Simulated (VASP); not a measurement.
## VASP 6.6.1 run: Na2Te

INCAR

```
SIGMA = 0.02
ISIF = 2
NELM = 120
PREC = Low
LWAVE = .FALSE.
ENCUT = 520
IVDW = 12
GGA = PE
EDIFF = 1E-7
NSW = 0
LREAL = .FALSE.
LCHARG = .FALSE.
IBRION = -1
ISMEAR = -1
NBANDS = 17
LASPH = .TRUE.
```

KPOINTS

```
KPOINTS created by Atomic Simulation Environment
0
Gamma
6 6 6
0 0 0
```

POSCAR

```
Na Te
 1.0000000000000000
     0.0000000000000000    3.7784522005999999    3.7784522005999999
     3.7784522005999999    0.0000000000000000    3.7784522005999999
     3.7784522005999999    3.7784522005999999    0.0000000000000000
 Na  Te
   2   1
Cartesian
  1.8892261002999997  1.8892261002999997  1.8892261002999997
  5.6676783008999987  5.6676783008999987  5.6676783008999987
  0.0000000000000000  0.0000000000000000  0.0000000000000000
```

The recommended PBE PAW datasets give the neutral cell 20 valence electrons.

Command

```
mpirun -np 1 vasp_std
```

OSZICAR

```
N       E                     dE             d eps       ncg     rms          rms(c)
DAV:   1     0.132812771390E+03    0.13281E+03   -0.96720E+03   544   0.106E+03
DAV:   2    -0.288203659389E+00   -0.13310E+03   -0.12951E+03   578   0.280E+02
DAV:   3    -0.875032774424E+01   -0.84621E+01   -0.84328E+01   719   0.782E+01
DAV:   4    -0.889756378021E+01   -0.14724E+00   -0.14718E+00   623   0.109E+01
DAV:   5    -0.890250007927E+01   -0.49363E-02   -0.49362E-02   777   0.189E+00    0.247E+00
DAV:   6    -0.857780743494E+01    0.32469E+00   -0.48038E-01   627   0.275E+00    0.151E+00
DAV:   7    -0.853324192614E+01    0.44566E-01   -0.26567E-01   633   0.173E+00    0.938E-01
DAV:   8    -0.854554892081E+01   -0.12307E-01   -0.21349E-02   564   0.943E-01    0.289E-01
DAV:   9    -0.854484809533E+01    0.70083E-03   -0.13160E-03   660   0.270E-01    0.126E-01
DAV:  10    -0.854551026034E+01   -0.66217E-03   -0.14361E-03   563   0.189E-01    0.669E-02
DAV:  11    -0.854554041458E+01   -0.30154E-04   -0.15003E-04   583   0.778E-02    0.187E-02
DAV:  12    -0.854555619234E+01   -0.15778E-04   -0.31244E-05   582   0.229E-02    0.347E-03
DAV:  13    -0.854555579689E+01    0.39545E-06   -0.24116E-06   762   0.627E-03    0.826E-04
DAV:  14    -0.854555593926E+01   -0.14238E-06   -0.19324E-07   573   0.251E-03    0.165E-03
DAV:  15    -0.854555593639E+01    0.28717E-08   -0.21164E-08   483   0.614E-04
   1 F= -.91763181E+01 E0= -.91763181E+01  d E =-.438891E-11
```

Standard output (part)

```
POSCAR found type information on POSCAR NaTe
 POSCAR found :  2 types and       3 ions
 LDA part: xc-table for (Slater+PW92), standard interpolation
 POSCAR, INCAR and KPOINTS ok, starting setup
 WAVECAR not read
 entering main loop
```

From OUTCAR

```
k-points           NKPTS =     16   k-points in BZ     NKDIM =     16   number of bands    NBANDS=     17

   NELECT =      20.0000    total number of electrons

   dimension x,y,z NGX =    30 NGY =   30 NGZ =   30
   dimension x,y,z NGXF=    30 NGYF=   30 NGZF=   30

  energy-cutoff  :      520.00
  volume of cell :      107.89
      direct lattice vectors                 reciprocal lattice vectors
     0.000000000  3.778452201  3.778452201    -0.132329317  0.132329317  0.132329317
     3.778452201  0.000000000  3.778452201     0.132329317 -0.132329317  0.132329317
     3.778452201  3.778452201  0.000000000     0.132329317  0.132329317 -0.132329317

 k-points in reciprocal lattice and weights: KPOINTS created by Atomic Simulation Env
   0.00000000  0.00000000  0.00000000       0.005
   0.16666667  0.00000000  0.00000000       0.037
   0.33333333  0.00000000  0.00000000       0.037
   0.50000000  0.00000000  0.00000000       0.019
   0.16666667  0.16666667  0.00000000       0.028
   0.33333333  0.16666667  0.00000000       0.111
   0.50000000  0.16666667  0.00000000       0.111
  -0.33333333  0.16666667  0.00000000       0.111
   ...

 E-fermi :   0.7055

 k-point     1 :       0.0000    0.0000    0.0000
  band No.  band energies     occupation
      1     -22.9382      2.00000
      2     -22.9352      2.00000
      3     -22.9352      2.00000
      4     -22.9254      2.00000
      5     -22.9223      2.00000
      6     -22.9223      2.00000
      7      -8.7509      2.00000
      8       0.2579      2.00000
      9       0.2579      2.00000
     10       0.2580      2.00000
     11       2.0623      0.00000
     12       5.7576      0.00000
     13       5.7576      0.00000
     14       5.7606      0.00000
     15       7.5949      0.00000
     16       7.5949      0.00000
     17       8.5203      0.00000

 k-point     2 :       0.1667    0.0000    0.0000
  band No.  band energies     occupation
      1     -22.9374      2.00000
      2     -22.9345      2.00000
      3     -22.9344      2.00000
      4     -22.9263      2.00000
      5     -22.9234      2.00000
      6     -22.9232      2.00000
      7      -8.7105      2.00000
      8      -0.3335      2.00000
      9       0.2113      2.00000
     10       0.2114      2.00000
     11       2.7466      0.00000
     12       5.4975      0.00000
     13       5.9121      0.00000
     14       5.9151      0.00000
     15       7.1043      0.00000
     16       7.1061      0.00000
     17       8.1805      0.00000

 k-point     3 :       0.3333    0.0000    0.0000
  band No.  band energies     occupation
      1     -22.9352      2.00000
      2     -22.9326      2.00000
      3     -22.9321      2.00000
      4     -22.9287      2.00000
      5     -22.9261      2.00000
      6     -22.9256      2.00000
      7      -8.6265      2.00000
      8      -1.0548      2.00000
      9       0.1244      2.00000
     10       0.1246      2.00000
     11       3.3787      0.00000
     12       5.6632      0.00000
     13       5.7529      0.00000
     14       5.7562      0.00000
     15       7.6411      0.00000
     16       7.6431      0.00000
     17       7.7455      0.00000

 ...

  Total      -1.56926    -1.56926    -1.56926     0.00000     0.00000     0.00000
  in kB     -23.30418   -23.30418   -23.30418     0.00000     0.00000     0.00000
  external pressure =      -23.30 kB  Pullay stress =        0.00 kB

 POSITION                                       TOTAL-FORCE (eV/Angst)
 -----------------------------------------------------------------------------------
      1.88923      1.88923      1.88923        -0.000000     -0.000000     -0.000000
      5.66768      5.66768      5.66768         0.000000      0.000000      0.000000
      0.00000      0.00000      0.00000        -0.000000      0.000000      0.000000
 -----------------------------------------------------------------------------------
    total drift:                                0.000000      0.000000      0.000000

  FREE ENERGIE OF THE ION-ELECTRON SYSTEM (eV)
  ---------------------------------------------------
  free  energy   TOTEN  =        -9.1763181119 eV

  energy  without entropy=       -9.1763181119  energy(sigma->0) =       -9.17631811
```

It converged. Results: gap between bands v and c on the k mesh 1.80 eV; least direct gap on the k mesh 1.80 eV; pressure -2.3 GPa. Band v is the last that the valence electrons fill when counted band by band, and c is the next.

On sound settings PBE gives a gap of 1.80 eV on its mesh and a pressure of -1.4 GPa for the intended cell.

The run took about 16 s on one core of a shared host (Intel Xeon Platinum 8488C) and held 0.14 GiB at most.
